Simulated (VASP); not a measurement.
# Mg63ZrO64 (a cell with a defect) in VASP: single point with PBE

Aim: the single point of Mg63ZrO64 (a cell with a defect) with PBE.

All numbers are computed with VASP 6.6.1; they aren't measurements. Logs are shortened: lines on timing, memory, paths and dates and some standing lists are left out, and cuts for length are marked.

## (1) The cell of the first run

The cell holds a defect, 128 atoms: a = 12.033 Å, b = 12.033 Å, c = 12.033 Å, α = 60.00°, β = 60.00°, γ = 60.00°.

## (2) Single point, PBE

The input, INCAR:

```
PREC = Accurate
ENCUT = 520
EDIFF = 1E-6
ISMEAR = -1
SIGMA = 0.01
LREAL = Auto
LASPH = T
NELM = 120
ALGO = Normal
ISIF = 2
LWAVE = F
LCHARG = F
GGA = PE
NBANDS = 331
GGA_COMPAT = F
```

The input, KPOINTS:

```
Automatic mesh
0
Gamma
  1 1 1
```

The input, POSCAR:

```
Mg63ZrO64
1.0
    0.0000000000      8.5087624600      8.5087624600
    8.5087624600      0.0000000000      8.5087624600
    8.5087624600      8.5087624600      0.0000000000
Mg O Zr
63 64 1
Direct
    0.0000544426     -0.0000688501      0.0000603776
    0.0000410200     -0.0000577984      0.2495261018
    0.0000506483     -0.0000509243      0.5000393694
    0.0000642279     -0.0000606639      0.7505763531
    0.0000454229      0.2493956421      0.0000496974
    0.0011239980      0.2494200219      0.2494293479
[... 120 lines left out ...]
    0.8752751253      0.8748947288      0.8750769965
    0.5000532125      0.4999773866      0.5000111063
```

Potentials or basis: VASP PAW PBE potentials, release 64 (Mg, O, Zr_sv).

The run is started by

```
$ cat potpaw_PBE.64/Mg/POTCAR potpaw_PBE.64/O/POTCAR potpaw_PBE.64/Zr_sv/POTCAR > POTCAR
$ mpirun -np 1 vasp_gam > vasp.out
```

OUTCAR:

```text
PREC = Accurate
   ENCUT = 520
   EDIFF = 1E-6
   ISMEAR = -1
   LREAL = Auto
   LASPH = T
   NELM = 120
   ISIF = 2
   GGA = PE

 ion  position               nearest neighbor table
   1  0.000  1.000  0.000- 124 2.12  79 2.12 112 2.12  76 2.12 115 2.12  67 2.12  13 3.00  14 3.00
                             5 3.00   2 3.00   4 3.00   8 3.00  17 3.00  48 3.00  49 3.00  29 3.00
   2  0.000  1.000  0.250-  76 2.12 112 2.12 125 2.13  64 2.13 113 2.13  77 2.13  30 2.98  53 2.98
                            14 3.00   1 3.00   5 3.00  49 3.00  17 3.00  50 3.01  18 3.01   6 3.01
   3  0.000  1.000  0.500- 126 2.12  65 2.12 113 2.13  78 2.13 114 2.13  77 2.13  31 2.92  54 2.92
                            18 3.01  50 3.01  51 3.01  19 3.01   7 3.01  15 3.01  16 3.01   6 3.01
   4  0.000  1.000  0.751-  79 2.12 115 2.12  66 2.13 127 2.13  78 2.13 114 2.13  32 2.98  55 2.98
                            13 3.00   8 3.00   1 3.00  20 3.00  48 3.00  16 3.01  51 3.01  19 3.01
   5  0.000  0.249  0.000- 112 2.12  67 2.12  64 2.13 119 2.13  71 2.13 116 2.13  53 2.98  24 2.98
                             1 3.00   8 3.00   2 3.00  52 3.00  17 3.00   6 3.01  56 3.01  12 3.01
   6  0.001  0.249  0.249-  64 2.12  65 2.12  68 2.12 116 2.13 113 2.13 117 2.15  54 2.98  57 2.98
                            21 2.99  18 2.99  22 3.00   5 3.01   9 3.01   2 3.01   3 3.01   7 3.02
   7  0.001  0.249  0.500-  66 2.12  65 2.12  69 2.12 114 2.13 118 2.13 117 2.15  58 2.98  54 2.98
                            23 2.99  19 2.99  22 3.00   8 3.01   4 3.01  11 3.01   3 3.01  10 3.02
   8  0.000  0.249  0.751- 115 2.12  67 2.12  66 2.13 119 2.13  70 2.13 118 2.13  55 2.98  24 2.98
                             5 3.00   4 3.00   1 3.00  20 3.00  52 3.00  12 3.01  59 3.01  23 3.01
   9  0.000  0.500  0.000- 123 2.12  68 2.12 120 2.13  71 2.13  75 2.13 116 2.13  57 2.93  28 2.93
                            60 3.01  21 3.01  56 3.01  16 3.01  25 3.01   6 3.01  12 3.01  10 3.01
  10  0.001  0.500  0.249-  72 2.12  69 2.12  68 2.12 120 2.13 121 2.13 117 2.15  58 2.98  57 2.98
                            26 2.99  25 2.99  22 3.00  13 3.01  14 3.01   9 3.01  11 3.01   7 3.02
  11  0.000  0.500  0.500- 122 2.12  69 2.12 121 2.13  70 2.13 118 2.13  73 2.13  58 2.92  27 2.92
                            62 3.01  59 3.01  15 3.01  26 3.01  23 3.01   7 3.01  10 3.01  12 3.01
  12  0.999  0.500  0.751- 119 2.12 122 2.12 123 2.12  71 2.13  70 2.13  74 2.15  27 2.98  28 2.98
                            59 2.99  56 2.99  63 3.00   5 3.01   8 3.01   9 3.01  11 3.01  16 3.02
  13  0.000  0.750  0.000-  79 2.12 124 2.12  72 2.13 127 2.13 120 2.13  75 2.13  61 2.98  32 2.98
                             1 3.00  14 3.00   4 3.00  29 3.00  48 3.00  10 3.01  25 3.01  60 3.01
  14  0.000  0.750  0.250-  76 2.12 124 2.12 125 2.13  72 2.13 121 2.13  73 2.13  30 2.98  61 2.98
                             1 3.00  13 3.00   2 3.00  29 3.00  49 3.00  10 3.01  26 3.01  62 3.01
  15  0.999  0.750  0.500- 125 2.12 126 2.12 122 2.12  73 2.13  77 2.13  74 2.15  27 2.98  31 2.98
                            62 2.99  50 2.99  63 3.00  14 3.01   2 3.01  11 3.01   3 3.01  12 3.02
  16  0.999  0.750  0.751- 127 2.12 126 2.12 123 2.12  75 2.13  78 2.13  74 2.15  31 2.98  28 2.98
                            51 2.99  60 2.99  63 3.00  13 3.01   9 3.01   4 3.01   3 3.01  12 3.02
  17  0.250  1.000  0.000-  76 2.12  67 2.12  95 2.13  83 2.13  64 2.13  92 2.13  30 2.98  24 2.98
                            29 3.00  20 3.00   1 3.00   5 3.00   2 3.00  18 3.01  36 3.01  44 3.01
  18  0.249  0.001  0.249-  64 2.12  80 2.12  65 2.12  77 2.13  92 2.13  93 2.14  45 2.98  31 2.98
                            21 2.98   6 2.99  22 3.00   2 3.01   3 3.01  17 3.01  33 3.01  19 3.02
  19  0.249  0.001  0.500-  66 2.12  81 2.12  65 2.12  78 2.13  94 2.13  93 2.15  46 2.97  31 2.98
                            23 2.98   7 2.99  22 3.00   4 3.01  20 3.01   3 3.01  35 3.01  34 3.01
  20  0.250  1.000  0.751-  79 2.12  67 2.12  94 2.13  82 2.13  95 2.13  66 2.13  32 2.98  24 2.98
                            17 3.00  29 3.00   4 3.00   8 3.00   1 3.00  47 3.01  36 3.01  19 3.01
  21  0.249  0.249  0.001-  64 2.12  80 2.12  68 2.12  71 2.13  83 2.13  87 2.15  40 2.98  28 2.98
                            18 2.98   6 2.99  22 3.00   5 3.01   9 3.01  17 3.01  33 3.01  37 3.02
[... 146 lines left out ...]
 126  0.876  0.875  0.625-  15 2.12  16 2.12  50 2.12  51 2.12   3 2.12  63 2.13
 127  0.875  0.875  0.875-  16 2.12  60 2.12  51 2.12  13 2.13   4 2.13  48 2.13
 128  0.500  0.500  0.500-  89 2.11 102 2.11 105 2.11  90 2.11  86 2.11 101 2.11  57 3.09  28 3.09
                            31 3.09  54 3.09  27 3.09  58 3.09  42 3.10  45 3.10  40 3.10  43 3.10

  LATTYP: Found a face centered cubic cell.
 ALAT       =    17.0175249200

  Lattice vectors:

 A1 = (   0.0000000000,   8.5087624600,   8.5087624600)
 A2 = (   8.5087624600,   0.0000000000,   8.5087624600)
 A3 = (   8.5087624600,   8.5087624600,   0.0000000000)

Analysis of symmetry for initial positions (statically):
=====================================================================
 Subroutine PRICEL returns:
 Original cell was already a primitive cell.

 Routine SETGRP: Setting up the symmetry group for a
 face centered cubic supercell.

 Subroutine GETGRP returns: Found  1 space group operations
 (whereof  1 operations were pure point group operations)
 out of a pool of 48 trial point group operations.

The static configuration has the point symmetry C_1 .

Analysis of symmetry for dynamics (positions and initial velocities):
=====================================================================
 Subroutine PRICEL returns:
 Original cell was already a primitive cell.

 Routine SETGRP: Setting up the symmetry group for a
 face centered cubic supercell.

 Subroutine GETGRP returns: Found  1 space group operations
 (whereof  1 operations were pure point group operations)
 out of a pool of 48 trial point group operations.

The dynamic configuration has the point symmetry C_1 .

 Subroutine INISYM returns: Found  1 space group operations
 (whereof  1 operations are pure point group operations),
 and found     1 'primitive' translations

----------------------------------------------------------------------------------------

                                     Primitive cell

  volume of cell :    1232.0524

  direct lattice vectors                    reciprocal lattice vectors
     0.000000000  8.508762460  8.508762460    -0.058762952  0.058762952  0.058762952
     8.508762460  0.000000000  8.508762460     0.058762952 -0.058762952  0.058762952
     8.508762460  8.508762460  0.000000000     0.058762952  0.058762952 -0.058762952

  length of vectors
    12.033207270 12.033207270 12.033207270     0.101780418  0.101780418  0.101780418

  position of ions in fractional coordinates (direct lattice)
     0.000054443  0.999931150  0.000060378
     0.000041020  0.999942202  0.249526102
     0.000050648  0.999949076  0.500039369
     0.000064228  0.999939336  0.750576353
     0.000045423  0.249395642  0.000049697
     0.001123998  0.249420022  0.249429348
[... 120 lines left out ...]
     0.875275125  0.874894729  0.875076996
     0.500053212  0.499977387  0.500011106

  ion indices of the primitive-cell ions
   primitive index   ion index
                 1           1
                 2           2
                 3           3
                 4           4
                 5           5
                 6           6
[... 21 lines left out ...]
                28          28
                29          29
   k-points           NKPTS =      1   k-points in BZ     NKDIM =      1   number of bands    NBANDS=    331
   number of dos      NEDOS =    301   number of ions     NIONS =    128
   total plane-waves  NPLWV = 729000
   dimension x,y,z NGX =    90 NGY =   90 NGZ =   90
   dimension x,y,z NGXF=   180 NGYF=  180 NGZF=  180
   ions per type =              63  64   1
   NGX,Y,Z   is equivalent  to a cutoff of  12.43, 12.43, 12.43 a.u.
   NGXF,Y,Z  is equivalent  to a cutoff of  24.87, 24.87, 24.87 a.u.
 SYSTEM =  unknown system
   PREC   = accura    normal or accurate (medium, high low for compatibility)
   ISTART =      0    job   : 0-new  1-cont  2-samecut
   ICHARG =      2    charge: 1-file 2-atom 10-const
   ISPIN  =      1    spin polarized calculation?
   LNONCOLLINEAR =      F non collinear calculations
   LSORBIT =      F    spin-orbit coupling
   LASPH  =      T    aspherical Exc in radial PAW
   ENCUT  =  520.0 eV  38.22 Ry    6.18 a.u.  22.37 22.37 22.37*2*pi/ulx,y,z
   NELM   =    120;   NELMIN=  2; NELMDL= -5     # of ELM steps
   EDIFF  = 0.1E-05   stopping-criterion for ELM
   LREAL  =      T    real-space projection
   EDIFFG = 0.1E-04   stopping-criterion for IOM
   NSW    =      0    number of steps for IOM
   IBRION =     -1    ionic relax: 0-MD 1-quasi-New 2-CG
   NFREE  =      0    steps in history (QN), initial steepest desc. (CG)
   ISIF   =      2    stress and relaxation
   ISYM   =      2    0-nonsym 1-usesym 2-fastsym
   POTIM  = 0.5000    time-step for ionic-motion
   TEBEG  =    0.0;   TEEND  =   0.0 temperature during run
   PSTRESS=    0.0 pullay stress
   NELECT =     522.0000    total number of electrons
   NUPDOWN=      -1.0000    fix difference up-down
   EMIN   =  10.00;   EMAX   =-10.00  energy-range for DOS
   EFERMI =   0.00;   METHOD = LEGACY
   ISMEAR =    -1;   SIGMA  =   0.01  broadening in eV -4-tet -1-fermi 0-gaus
   EFERMI_NEDOS =   21; number of points for ismear=-14 and -15
   IALGO  =     38    algorithm
   IMIX   =      4    mixing-type and parameters
     AMIX     =   0.40;   BMIX     =  1.00
     AMIX_MAG =   1.60;   BMIX_MAG =  1.00
  volume/ion in A,a.u.               =       9.63        64.96
  Fermi-wavevector in a.u.,A,eV,Ry     =   1.229576  2.323561 20.570055  1.511856
  Thomas-Fermi vector in A             =   2.364458
   LORBIT       =      0    0 simple, 1 ext, 2 COOP (PROOUT), +10 PAW based schemes
   GGA     = PE    functional components
   LHFCALC =     F    Hartree Fock is set to
   AEXX    =    0.0000 exact exchange contribution
   IVDW    =     0    specifies the selected vdW correction
   LEPSILON=     F    determine dielectric tensor
   LRPA    =     F    only Hartree local field effects (RPA)
 non-spin polarized calculation
  energy-cutoff  :      520.00
  volume of cell :     1232.05
 maximum number of plane-waves:     16612
 NGX is ok and might be reduce to    90
   NGX = 45   NGY = 45   NGZ = 45

 number of electron     521.9999792 magnetization

 Free energy of the ion-electron system (eV)
  ---------------------------------------------------
  ext. energy  EPLUGINS =         0.00000000
  ---------------------------------------------------
  free energy    TOTEN  =      -765.05020499 eV

  energy without entropy =     -765.04503721  energy(sigma->0) =     -765.04762110

 E-fermi :   7.5605     XC(G=0): -10.9899

 val. band max:        7.5239295803   @ k =   0.0000   0.0000   0.0000
 cond. band min:       7.6038180167   @ k =   0.0000   0.0000   0.0000
 fundamental gap:      0.0798884364
 Fermi energy:         7.5605371464

 k-point     1 :       0.0000    0.0000    0.0000
  band No.  band energies     occupation
      1     -44.3806      2.00000
      2     -22.7451      2.00000
      3     -22.7269      2.00000
      4     -22.6765      2.00000
      5     -14.2051      2.00000
      6     -13.7692      2.00000
[... 265 lines left out ...]
    272       9.9390      0.00000
    273      10.4734      0.00000
 [bands above 273 left out]

------------------------ aborting loop because EDIFF is reached ----------------------------------------

  FORCE on cell =-STRESS in cart. coord.  units (eV):
  Direction    XX          YY          ZZ          XY          YZ          ZX
  --------------------------------------------------------------------------------------
  -------------------------------------------------------------------------------------
  Total       18.9410317     18.8614161     18.9707108      0.4090149     -0.4315019      0.7642376
  in kB       24.6311688     24.5276355     24.6697638      0.5318883     -0.5611308      0.9938247
  external PRESSURE =      24.6095227 kB  Pullay stress =       0.0000000 kB

 VOLUME and BASIS-vectors are now :
 -----------------------------------------------------------------------------
  energy-cutoff  :      520.00
  volume of cell :     1232.05
      direct lattice vectors                 reciprocal lattice vectors
     0.000000000  8.508762460  8.508762460    -0.058762952  0.058762952  0.058762952
     8.508762460  0.000000000  8.508762460     0.058762952 -0.058762952  0.058762952
     8.508762460  8.508762460  0.000000000     0.058762952  0.058762952 -0.058762952

 POSITION                                       TOTAL-FORCE (eV/Angst)
 -----------------------------------------------------------------------------------
      8.50869      0.00098      8.50864         0.001115     -0.001931      0.002646
     10.63143      2.12351      8.50862         0.001189      0.001363      0.001349
     12.76305      4.25515      8.50876         0.001138     -0.000332      0.001194
     14.89472      6.38702      8.50879         0.000820     -0.004215      0.001820
      2.12247      0.00081      2.12243         0.000773      0.000768      0.002228
      4.24459      2.13190      2.13182        -0.001143      0.001450     -0.001511
[... 120 lines left out ...]
     14.89009     14.89333     14.89178        -0.000789      0.000006      0.000452
      8.50866      8.50931      8.50902         0.002938      0.007543     -0.002539
 -----------------------------------------------------------------------------------
    total drift:                                0.006012      0.010900     -0.005446

  FREE ENERGIE OF THE ION-ELECTRON SYSTEM (eV)
  ---------------------------------------------------
  free  energy   TOTEN  =      -765.0502049945 eV

  energy  without entropy=     -765.0450372149  energy(sigma->0) =     -765.04762110
```

Wall time 39 min (1 thread of Intel Xeon 8259CL, shared host); peak memory 1.4 GiB.

What came out:

```yaml
Free_energy: -765.0502 eV
Pressure: 2.5 GPa
Largest_force: 0.061 eV/Å
```

Forces on the atoms (eV/Å):
```
Mg   0.001 -0.002  0.003
Mg   0.001  0.001  0.001
Mg   0.001  0.000  0.001
Mg   0.001 -0.004  0.002
Mg   0.001  0.001  0.002
Mg  -0.001  0.001 -0.002
Mg   0.000  0.003 -0.001
Mg   0.000 -0.002  0.001
Mg  -0.001  0.001 -0.001
Mg   0.001  0.000 -0.001
Mg   0.000  0.002 -0.001
Mg  -0.003  0.002 -0.001
Mg  -0.002 -0.001 -0.001
Mg   0.002  0.002  0.000
Mg   0.001 -0.002  0.001
Mg   0.001  0.000  0.002
Mg   0.002  0.000  0.003
Mg   0.001 -0.004  0.001
Mg   0.004 -0.001  0.000
Mg   0.000 -0.002  0.003
Mg  -0.002 -0.001 -0.002
Mg   0.002 -0.002 -0.002
Mg   0.003  0.001 -0.002
Mg   0.002 -0.001 -0.004
Mg   0.000  0.000  0.000
Mg   0.001 -0.002  0.000
Mg   0.002 -0.002  0.001
Mg   0.010 -0.002 -0.007
Mg   0.000  0.001  0.000
Mg   0.001  0.001  0.000
Mg   0.003 -0.001 -0.002
Mg   0.001 -0.002 -0.003
Mg   0.001 -0.002  0.002
Mg  -0.001 -0.001  0.000
Mg   0.001 -0.001  0.001
Mg   0.003 -0.002  0.000
Mg  -0.002  0.000  0.000
Mg   0.000  0.000  0.001
Mg  -0.003  0.001 -0.004
Mg   0.001  0.003  0.002
Mg   0.000  0.000  0.000
Mg   0.001 -0.002  0.000
Mg  -0.004 -0.002 -0.003
Mg   0.002 -0.003  0.000
Mg   0.001 -0.002  0.000
Mg   0.002 -0.001 -0.001
Mg   0.000 -0.001  0.000
Mg  -0.002 -0.003  0.001
Mg   0.002  0.000  0.000
Mg  -0.003  0.000  0.002
Mg   0.001  0.004  0.003
Mg  -0.001 -0.002  0.001
Mg  -0.005  0.003  0.003
Mg  -0.001  0.006  0.004
Mg  -0.003 -0.002  0.000
Mg  -0.004  0.002 -0.002
Mg  -0.010  0.003  0.007
Mg  -0.004  0.002 -0.005
Mg  -0.002  0.004 -0.001
Mg   0.001  0.001  0.003
Mg  -0.003  0.001  0.003
Mg  -0.002  0.001  0.001
Mg  -0.002  0.003  0.002
O   -0.001  0.000 -0.004
O   -0.001 -0.001  0.003
O    0.000  0.003 -0.004
O   -0.002  0.000  0.001
O    0.002  0.004 -0.001
O   -0.005 -0.003  0.000
O   -0.001  0.011  0.002
O   -0.008  0.000  0.004
O    0.002 -0.001 -0.002
O   -0.001 -0.001  0.004
O    0.002  0.003  0.001
O   -0.002 -0.002  0.008
O    0.000  0.002  0.000
O   -0.006  0.002  0.001
O   -0.003  0.011  0.000
O   -0.005 -0.002  0.000
O    0.008  0.001 -0.001
O   -0.004 -0.008 -0.001
O    0.012  0.001  0.005
O   -0.003 -0.009  0.005
O    0.000 -0.001 -0.008
O   -0.001  0.005  0.001
O    0.011  0.002 -0.054
O   -0.005 -0.004  0.003
O    0.005  0.000  0.000
O    0.000 -0.056 -0.004
O    0.051  0.003 -0.012
O   -0.003 -0.010  0.002
O    0.001  0.002 -0.006
O   -0.003  0.004 -0.002
O   -0.005 -0.002 -0.012
O    0.001  0.001 -0.001
O   -0.001  0.002 -0.001
O    0.005  0.001  0.010
O    0.006 -0.005  0.002
O   -0.002 -0.003  0.004
O    0.004  0.009  0.000
O   -0.049 -0.003  0.010
O   -0.001  0.052  0.001
O   -0.005 -0.003  0.001
O    0.005  0.004 -0.001
O   -0.013  0.001  0.060
O    0.002 -0.002 -0.001
O    0.000  0.001  0.007
O    0.002  0.010 -0.005
O   -0.012 -0.002 -0.005
O    0.003  0.006  0.000
O   -0.006  0.000  0.001
O    0.003  0.002 -0.001
O    0.002 -0.010 -0.001
O    0.007 -0.001 -0.002
O   -0.002 -0.002 -0.001
O    0.004  0.002 -0.007
O   -0.001 -0.003  0.000
O    0.000  0.001 -0.006
O    0.001  0.000  0.001
O    0.010  0.001 -0.002
O   -0.001 -0.011  0.001
O    0.007  0.001  0.000
O   -0.001 -0.005  0.003
O    0.000  0.000 -0.005
O    0.000  0.000  0.001
O    0.002  0.002 -0.005
O   -0.001  0.000  0.000
Zr   0.003  0.008 -0.003
```

Stress tensor (GPa, compression positive):
```
 2.46  0.05  0.10
 0.05  2.45 -0.06
 0.10 -0.06  2.47
```

Caveat: the k points lie up to 0.64 Å⁻¹ apart.
